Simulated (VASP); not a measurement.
The system is SbS4.

```
Sb S
1.0
     5.94378    0.00000    0.00000
     0.00000    5.94378    0.00000
     0.00000    0.00000    5.94378
Sb S
1 4
Direct
  0.00000 0.00000 0.00000
  0.22791 0.22791 0.22791
  0.22791 0.77209 0.77209
  0.77209 0.22791 0.77209
  0.77209 0.77209 0.22791
```

- Program: VASP 6.6.1
- Task: relaxation of cell and atoms
- Functional: PBE
- Dispersion: D3(BJ)
- Potentials or basis: VASP PAW PBE potentials, release 64 (Sb, S)
- Cutoff: 600 eV
- k mesh: 6 × 6 × 6
- Occupations: gaussian, width 0.1 eV
- Spin: no spin polarisation

At the start: pressure -1.5 GPa; volume 42.00 Å³/atom.

Q: How do energy, volume and symmetry change on relaxing?

A: Over 39 steps the energy falls by 395.1 meV/atom and the volume is 21.46 Å³/atom (-48.9 %); space group P-43m (No. 215, to 0.05 Å).

Step by step:
| step | energy change (eV) | largest force (eV/Å) | pressure (GPa) | volume (Å³) |
| --- | --- | --- | --- | --- |
| 1 | 0.0000 | 0.0868 | -1.50 | 209.99 |
| 2 | -0.0664 | 0.7692 | -0.03 | 198.23 |
| 3 | -0.0675 | 0.8736 | 0.20 | 196.65 |
| 4 | -0.1193 | 0.9192 | 0.22 | 192.19 |
| 5 | -0.2875 | 1.0808 | 0.36 | 179.21 |
| 6 | -0.6721 | 1.5108 | 1.14 | 155.03 |
| 7 | -1.2424 | 2.5833 | 8.35 | 113.40 |
| 8 | 14.2393 | 0.6482 | 174.05 | 53.87 |
| 9 | 0.5538 | 6.0914 | 21.42 | 111.70 |
| 10 | 2.7518 | 7.1980 | 57.11 | 79.30 |
| 11 | 1.1334 | 7.1109 | 28.48 | 103.70 |
| 12 | 1.6999 | 7.5361 | 39.94 | 90.96 |
| 13 | 1.4122 | 7.4198 | 34.32 | 96.43 |
| 14 | 1.4095 | 7.4115 | 34.35 | 96.34 |
| 15 | 1.4017 | 7.3877 | 34.49 | 96.07 |
| 16 | 1.3870 | 7.3384 | 34.76 | 95.53 |
| 17 | 1.3621 | 7.2389 | 35.32 | 94.45 |
| 18 | 1.3309 | 7.0369 | 36.61 | 92.33 |
| 19 | 1.3512 | 6.6118 | 39.80 | 88.18 |
| 20 | 1.3332 | 6.8070 | 38.37 | 89.94 |
| 21 | 1.2978 | 6.7567 | 38.05 | 90.04 |
| 22 | 1.1931 | 6.6078 | 37.13 | 90.35 |
| 23 | 0.9906 | 6.3163 | 35.33 | 90.98 |
| 24 | 0.6122 | 5.7580 | 31.93 | 92.24 |
| 25 | -0.0446 | 4.7365 | 25.72 | 94.79 |
| 26 | -1.0050 | 3.0367 | 15.54 | 100.03 |
| 27 | -1.8398 | 0.7913 | 2.13 | 111.08 |
| 28 | -1.8787 | 0.4581 | 0.08 | 113.69 |
| 29 | -1.8822 | 0.3442 | -0.64 | 114.70 |
| 30 | -1.8816 | 0.2868 | -1.00 | 115.24 |
| 31 | -1.8837 | 0.2865 | -0.98 | 115.09 |
| 32 | -1.8900 | 0.2874 | -0.90 | 114.66 |
| 33 | -1.9020 | 0.2901 | -0.73 | 113.78 |
| 34 | -1.9233 | 0.3009 | -0.34 | 112.05 |
| 35 | -1.9518 | 0.2999 | 0.69 | 108.63 |
| 36 | -1.9180 | 0.1719 | 3.74 | 102.01 |
| 37 | -1.9555 | 0.2893 | 1.30 | 107.03 |
| 38 | -1.9652 | 0.2063 | 0.93 | 107.10 |
| 39 | -1.9755 | 0.0007 | 0.10 | 107.28 |

Final structure:
```xyz
5
Lattice="4.7516 0.0000 0.0000 0.0000 4.7516 0.0000 0.0000 0.0000 4.7516" Properties=species:S:1:pos:R:3 pbc="T T T"
Sb    0.0000    0.0000    0.0000
S     1.3836    1.3836    1.3836
S     1.3836    3.3680    3.3680
S     3.3680    1.3836    3.3680
S     3.3680    3.3680    1.3836
```

Caveat: the volume moved by over 15 % at a fixed basis, so the end points are rough; pairwise dispersion overbinds metals, which lowers pressure and volume.

Time and hardware: the PBE+D3(BJ) cell relaxation behind this (5 atoms in its input) took 15 min on one MPI rank of Intel Xeon 6975P-C (Granite Rapids). Command: `mpirun -np 1 vasp_std > vasp.out`. The host was shared with other jobs, which can slow a run.
